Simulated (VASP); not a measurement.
# Na2WO4 (Fd-3m) in VASP: relaxation of cell and atoms with PBEsol

Aim: the relaxation of cell and atoms of Na2WO4 with PBEsol.

All numbers are computed with VASP 6.6.1; they aren't measurements. Logs are shortened: lines on timing, memory, paths and dates and some standing lists are left out, and cuts for length are marked.

**1. The cell of the first run**

Symmetry: Fd-3m, No. 227, cubic system. The conventional cell has a = 9.130 Å, b = 9.130 Å, c = 9.130 Å, α = 90.00°, β = 90.00°, γ = 90.00°. Na (site symmetry -3m) has 6 O at 2.40 Å and 6 Na at 3.23 Å within 3.3 Å. Within 2.4 Å of W (site symmetry -43m) lie 4 O at 1.78 Å. O (site symmetry 3m) has 1 W at 1.78 Å and 3 Na at 2.40 Å within 2.4 Å.

**2. Relaxation of cell and atoms, PBEsol**

INCAR

```
PREC = Accurate
ENCUT = 600
EDIFF = 1E-6
ISMEAR = 0
SIGMA = 0.02
LREAL = F
LASPH = T
NELM = 80
ALGO = Normal
ISIF = 3
LWAVE = F
LCHARG = F
GGA = PS
IBRION = 2
NSW = 100
EDIFFG = -0.005
```

KPOINTS

```
Automatic mesh
0
Gamma
  4 4 4
```

POSCAR

```
Na2WO4
1.0
    0.0000000000      4.5648700000      4.5648700000
    4.5648700000      0.0000000000      4.5648700000
    4.5648700000      4.5648700000      0.0000000000
Na W O
4 2 8
Direct
    0.6250000000      0.6250000000      0.6250000000
    0.1250000000      0.6250000000      0.6250000000
    0.6250000000      0.6250000000      0.1250000000
    0.6250000000      0.1250000000      0.6250000000
    0.0000000000      0.0000000000      0.0000000000
    0.2500000000      0.2500000000      0.2500000000
    0.8872460000      0.8872460000      0.8872460000
    0.9117380000      0.3627540000      0.3627540000
    0.8872460000      0.8872460000      0.3382620000
    0.3627540000      0.9117380000      0.3627540000
    0.3382620000      0.8872460000      0.8872460000
    0.3627540000      0.3627540000      0.3627540000
    0.8872460000      0.3382620000      0.8872460000
    0.3627540000      0.3627540000      0.9117380000
```

Potentials or basis: VASP PAW PBE potentials, release 64 (Na_pv, W_sv, O).

On the command line:

```
> cat potpaw_PBE.64/Na_pv/POTCAR potpaw_PBE.64/W_sv/POTCAR potpaw_PBE.64/O/POTCAR > POTCAR
> mpirun -np 1 vasp_std > vasp.out
```

OUTCAR:

```text
PREC = Accurate
   ENCUT = 600
   EDIFF = 1E-6
   ISMEAR = 0
   LREAL = F
   LASPH = T
   NELM = 80
   ISIF = 3
   GGA = PS
   IBRION = 2
   NSW = 100
   EDIFFG = -0.005

 ion  position               nearest neighbor table
   1  0.625  0.625  0.625-
   2  0.125  0.625  0.625-
   3  0.625  0.625  0.125-
   4  0.625  0.125  0.625-
   5  0.000  0.000  0.000-   9 1.78  11 1.78  13 1.78   7 1.78
   6  0.250  0.250  0.250-   8 1.78  10 1.78  14 1.78  12 1.78
   7  0.887  0.887  0.887-   5 1.78
   8  0.912  0.363  0.363-   6 1.78
   9  0.887  0.887  0.338-   5 1.78
  10  0.363  0.912  0.363-   6 1.78
  11  0.338  0.887  0.887-   5 1.78
  12  0.363  0.363  0.363-   6 1.78
  13  0.887  0.338  0.887-   5 1.78
  14  0.363  0.363  0.912-   6 1.78

  LATTYP: Found a face centered cubic cell.
 ALAT       =     9.1297400000

  Lattice vectors:

 A1 = (   0.0000000000,   4.5648700000,   4.5648700000)
 A2 = (   4.5648700000,   0.0000000000,   4.5648700000)
 A3 = (   4.5648700000,   4.5648700000,   0.0000000000)

Analysis of symmetry for initial positions (statically):
=====================================================================
 Subroutine PRICEL returns:
 Original cell was already a primitive cell.

 Routine SETGRP: Setting up the symmetry group for a
 face centered cubic supercell.

 Subroutine GETGRP returns: Found 48 space group operations
 (whereof 24 operations were pure point group operations)
 out of a pool of 48 trial point group operations.

The static configuration has the point symmetry T_d .
 The point group associated with its full space group is O_h .

Analysis of symmetry for dynamics (positions and initial velocities):
=====================================================================
 Subroutine PRICEL returns:
 Original cell was already a primitive cell.

 Routine SETGRP: Setting up the symmetry group for a
 face centered cubic supercell.

 Subroutine GETGRP returns: Found 48 space group operations
 (whereof 24 operations were pure point group operations)
 out of a pool of 48 trial point group operations.

The dynamic configuration has the point symmetry T_d .
 The point group associated with its full space group is O_h .

 Subroutine INISYM returns: Found 48 space group operations
 (whereof 24 operations are pure point group operations),
 and found     1 'primitive' translations

----------------------------------------------------------------------------------------

                                     Primitive cell

  volume of cell :     190.2459

  direct lattice vectors                    reciprocal lattice vectors
     0.000000000  4.564870000  4.564870000    -0.109532144  0.109532144  0.109532144
     4.564870000  0.000000000  4.564870000     0.109532144 -0.109532144  0.109532144
     4.564870000  4.564870000  0.000000000     0.109532144  0.109532144 -0.109532144

  length of vectors
     6.455701064  6.455701064  6.455701064     0.189715239  0.189715239  0.189715239

  position of ions in fractional coordinates (direct lattice)
     0.625000000  0.625000000  0.625000000
     0.125000000  0.625000000  0.625000000
     0.625000000  0.625000000  0.125000000
     0.625000000  0.125000000  0.625000000
     0.000000000  0.000000000  0.000000000
     0.250000000  0.250000000  0.250000000
     0.887246000  0.887246000  0.887246000
     0.911738000  0.362754000  0.362754000
     0.887246000  0.887246000  0.338262000
     0.362754000  0.911738000  0.362754000
     0.338262000  0.887246000  0.887246000
     0.362754000  0.362754000  0.362754000
     0.887246000  0.338262000  0.887246000
     0.362754000  0.362754000  0.911738000

  ion indices of the primitive-cell ions
   primitive index   ion index
                 1           1
                 2           2
                 3           3
                 4           4
                 5           5
                 6           6
                 7           7
                 8           8
                 9           9
                10          10
                11          11
                12          12
                13          13
                14          14

----------------------------------------------------------------------------------------

 KPOINTS: Automatic mesh

Automatic generation of k-mesh.
 Grid dimensions read from file:
 generate k-points for:    4    4    4

 Generating k-lattice:

  Cartesian coordinates                     Fractional coordinates (reciprocal lattice)
    -0.027383036  0.027383036  0.027383036     0.250000000  0.000000000  0.000000000
     0.027383036 -0.027383036  0.027383036     0.000000000  0.250000000  0.000000000
     0.027383036  0.027383036 -0.027383036     0.000000000  0.000000000  0.250000000

  Length of vectors
     0.047428810  0.047428810  0.047428810

  Shift w.r.t. Gamma in fractional coordinates (k-lattice)
     0.000000000  0.000000000  0.000000000

 Subroutine IBZKPT returns following result:
 ===========================================

 Found      8 irreducible k-points:

 Following reciprocal coordinates:
            Coordinates               Weight
  0.000000  0.000000  0.000000      1.000000
  0.250000  0.000000  0.000000      8.000000
  0.500000  0.000000  0.000000      4.000000
  0.250000  0.250000  0.000000      6.000000
  0.500000  0.250000  0.000000     24.000000
 -0.250000  0.250000  0.000000     12.000000
  0.500000  0.500000  0.000000      3.000000
 -0.250000  0.500000  0.250000      6.000000
   k-points           NKPTS =      8   k-points in BZ     NKDIM =      8   number of bands    NBANDS=     62
   number of dos      NEDOS =    301   number of ions     NIONS =     14
   total plane-waves  NPLWV = 157464
   dimension x,y,z NGX =    54 NGY =   54 NGZ =   54
   dimension x,y,z NGXF=   108 NGYF=  108 NGZF=  108
   ions per type =               4   2   8
   NGX,Y,Z   is equivalent  to a cutoff of  13.91, 13.91, 13.91 a.u.
   NGXF,Y,Z  is equivalent  to a cutoff of  27.81, 27.81, 27.81 a.u.
 SYSTEM =  unknown system
   PREC   = accura    normal or accurate (medium, high low for compatibility)
   ISTART =      0    job   : 0-new  1-cont  2-samecut
   ICHARG =      2    charge: 1-file 2-atom 10-const
   ISPIN  =      1    spin polarized calculation?
   LNONCOLLINEAR =      F non collinear calculations
   LSORBIT =      F    spin-orbit coupling
   LASPH  =      T    aspherical Exc in radial PAW
   ENCUT  =  600.0 eV  44.10 Ry    6.64 a.u.  12.89 12.89 12.89*2*pi/ulx,y,z
   NELM   =     80;   NELMIN=  2; NELMDL= -5     # of ELM steps
   EDIFF  = 0.1E-05   stopping-criterion for ELM
   LREAL  =      F    real-space projection
   EDIFFG = -.5E-02   stopping-criterion for IOM
   NSW    =    100    number of steps for IOM
   IBRION =      2    ionic relax: 0-MD 1-quasi-New 2-CG
   NFREE  =      1    steps in history (QN), initial steepest desc. (CG)
   ISIF   =      3    stress and relaxation
   ISYM   =      2    0-nonsym 1-usesym 2-fastsym
   POTIM  = 0.5000    time-step for ionic-motion
   TEBEG  =    0.0;   TEEND  =   0.0 temperature during run
   PSTRESS=    0.0 pullay stress
   NELECT =     104.0000    total number of electrons
   NUPDOWN=      -1.0000    fix difference up-down
   EMIN   =  10.00;   EMAX   =-10.00  energy-range for DOS
   EFERMI =   0.00;   METHOD = LEGACY
   ISMEAR =     0;   SIGMA  =   0.02  broadening in eV -4-tet -1-fermi 0-gaus
   EFERMI_NEDOS =   21; number of points for ismear=-14 and -15
   IALGO  =     38    algorithm
   IMIX   =      4    mixing-type and parameters
     AMIX     =   0.40;   BMIX     =  1.00
     AMIX_MAG =   1.60;   BMIX_MAG =  1.00
  volume/ion in A,a.u.               =      13.59        91.70
  Fermi-wavevector in a.u.,A,eV,Ry     =   1.338590  2.529568 24.379229  1.791823
  Thomas-Fermi vector in A             =   2.467048
   LORBIT       =      0    0 simple, 1 ext, 2 COOP (PROOUT), +10 PAW based schemes
   GGA     = PS    functional components
   LHFCALC =     F    Hartree Fock is set to
   AEXX    =    0.0000 exact exchange contribution
   IVDW    =     0    specifies the selected vdW correction
   LEPSILON=     F    determine dielectric tensor
   LRPA    =     F    only Hartree local field effects (RPA)
 conjugate gradient relaxation of ions
 non-spin polarized calculation
 Gauss-broadening in eV      SIGMA  =   0.02
  energy-cutoff  :      600.00
  volume of cell :      190.25
 maximum number of plane-waves:      6375
 NGX is ok and might be reduce to    54
   NGX = 25   NGY = 25   NGZ = 25

--------------------------------------- Ionic step        1  -------------------------------------------

 number of electron     103.9999999 magnetization

 Free energy of the ion-electron system (eV)
  ---------------------------------------------------
  ext. energy  EPLUGINS =         0.00000000
  ---------------------------------------------------
  free energy    TOTEN  =      -104.73003007 eV

  energy without entropy =     -104.73003007  energy(sigma->0) =     -104.73003007

------------------------ aborting loop because EDIFF is reached ----------------------------------------

  FORCE on cell =-STRESS in cart. coord.  units (eV):
  Direction    XX          YY          ZZ          XY          YZ          ZX
  --------------------------------------------------------------------------------------
  -------------------------------------------------------------------------------------
  Total        2.4240606      2.4240606      2.4240606      0.0000000     -0.0000000     -0.0000000
  in kB       20.4145036     20.4145036     20.4145036      0.0000000     -0.0000000     -0.0000000
  external PRESSURE =      20.4145036 kB  Pullay stress =       0.0000000 kB
[... 125 lines left out ...]
  FREE ENERGIE OF THE ION-ELECTRON SYSTEM (eV)
  ---------------------------------------------------
  free  energy   TOTEN  =      -104.7608391594 eV

  energy  without entropy=     -104.7608391594  energy(sigma->0) =     -104.76083916

[... ionic steps 4 to 10 ...]

--------------------------------------- Ionic step       11  -------------------------------------------

 number of electron     103.9999999 magnetization

------------------------ aborting loop because EDIFF is reached ----------------------------------------

  FORCE on cell =-STRESS in cart. coord.  units (eV):
  Direction    XX          YY          ZZ          XY          YZ          ZX
  --------------------------------------------------------------------------------------
  -------------------------------------------------------------------------------------
  Total        0.0751860      0.0751860      0.0751860     -0.0000000     -0.0000000      0.0000000
  in kB        0.6367009      0.6367009      0.6367009     -0.0000000     -0.0000000      0.0000000
  external PRESSURE =       0.6367009 kB  Pullay stress =       0.0000000 kB
[... 81 lines left out ...]
  energy  without entropy=     -104.7650025230  energy(sigma->0) =     -104.76500252

--------------------------------------- Ionic step       13  -------------------------------------------

 number of electron     103.9999999 magnetization

 Free energy of the ion-electron system (eV)
  ---------------------------------------------------
  ext. energy  EPLUGINS =         0.00000000
  ---------------------------------------------------
  free energy    TOTEN  =      -104.76512561 eV

  energy without entropy =     -104.76512561  energy(sigma->0) =     -104.76512561

 E-fermi :   0.5626     XC(G=0):  -9.8760

 val. band max:        0.3972593990   @ k =   0.0000   0.0000   0.0000
 cond. band min:       5.3437906260   @ k =   0.0000   0.0000   0.0000
 fundamental gap:      4.9465312270
 Fermi energy:         0.5625736213

 k-point     1 :       0.0000    0.0000    0.0000
  band No.  band energies     occupation
      1     -72.5948      2.00000
      2     -72.5944      2.00000
      3     -37.0273      2.00000
      4     -37.0273      2.00000
      5     -37.0273      2.00000
      6     -37.0206      2.00000
[... 550 lines left out ...]
  FREE ENERGIE OF THE ION-ELECTRON SYSTEM (eV)
  ---------------------------------------------------
  free  energy   TOTEN  =      -104.7651256095 eV

  energy  without entropy=     -104.7651256095  energy(sigma->0) =     -104.76512561

 reached required accuracy - stopping structural energy minimisation
```

Run time: 16 min. Hardware: 1 thread of Intel Xeon 6975P-C (Granite Rapids), shared host; peak memory 0.48 GiB.

Results:

```
Free energy                           : -104.7651 eV
Relaxed volume                        : 13.52 Å³/atom
Relaxed cell                          : a = 6.444 Å, b = 6.444 Å, c = 6.444 Å, α = 60.00°, β = 60.00°, γ = 60.00°
Space group after relaxing (to 0.1 Å) : Fd-3m (No. 227)
Energy gained by relaxing             : 2.5 meV/atom
Ionic steps                           : 13
Pressure after relaxing               : 0.0 GPa
Largest force after relaxing          : 0.003 eV/Å
Band gap on the k mesh                : 4.95 eV
```

Forces in eV/Å, atoms in the order of the input:
```
Na   0.000  0.000  0.000
Na   0.000  0.000  0.000
Na   0.000  0.000  0.000
Na   0.000  0.000  0.000
W    0.000  0.000  0.000
W    0.000  0.000  0.000
O    0.002  0.002  0.002
O   -0.002  0.002  0.002
O   -0.002 -0.002  0.002
O    0.002 -0.002  0.002
O    0.002 -0.002 -0.002
O   -0.002 -0.002 -0.002
O   -0.002  0.002 -0.002
O    0.002  0.002 -0.002
```

The path:
| step | energy change (eV) | largest force (eV/Å) | pressure (GPa) | volume (Å³) |
| --- | --- | --- | --- | --- |
| 1 | 0.0000 | 0.6711 | 2.04 | 190.25 |
| 2 | 0.1905 | 1.4791 | -6.59 | 195.05 |
| 3 | -0.0308 | 0.0414 | -0.46 | 191.51 |
| 4 | -0.0308 | 0.0532 | -0.41 | 191.48 |
| 5 | -0.0334 | 0.0376 | -0.24 | 190.69 |
| 6 | -0.0348 | 0.0213 | -0.07 | 189.87 |
| 7 | -0.0340 | 0.0117 | 0.30 | 188.24 |
| 8 | -0.0351 | 0.0120 | 0.02 | 189.37 |
| 9 | -0.0351 | 0.0106 | 0.01 | 189.27 |
| 10 | -0.0348 | 0.0010 | 0.18 | 188.76 |
| 11 | -0.0351 | 0.0085 | 0.06 | 189.20 |
| 12 | -0.0350 | 0.0405 | -0.14 | 189.28 |
| 13 | -0.0351 | 0.0033 | 0.04 | 189.21 |

Final structure:
```
Na W O
1.0
     0.00000    4.55660    4.55660
     4.55660    0.00000    4.55660
     4.55660    4.55660    0.00000
Na W O
4 2 8
Direct
  0.62500 0.62500 0.62500
  0.12500 0.62500 0.62500
  0.62500 0.62500 0.12500
  0.62500 0.12500 0.62500
  0.00000 0.00000 0.00000
  0.25000 0.25000 0.25000
  0.88625 0.88625 0.88625
  0.90874 0.36375 0.36375
  0.88625 0.88625 0.34126
  0.36375 0.90874 0.36375
  0.34126 0.88625 0.88625
  0.36375 0.36375 0.36375
  0.88625 0.34126 0.88625
  0.36375 0.36375 0.90874
```

Caveat: the PAW data sets were made with another functional, which shifts forces and pressure a little; spin-orbit coupling is left out, which moves the levels of the heavy elements. A k mesh can miss the band edges.
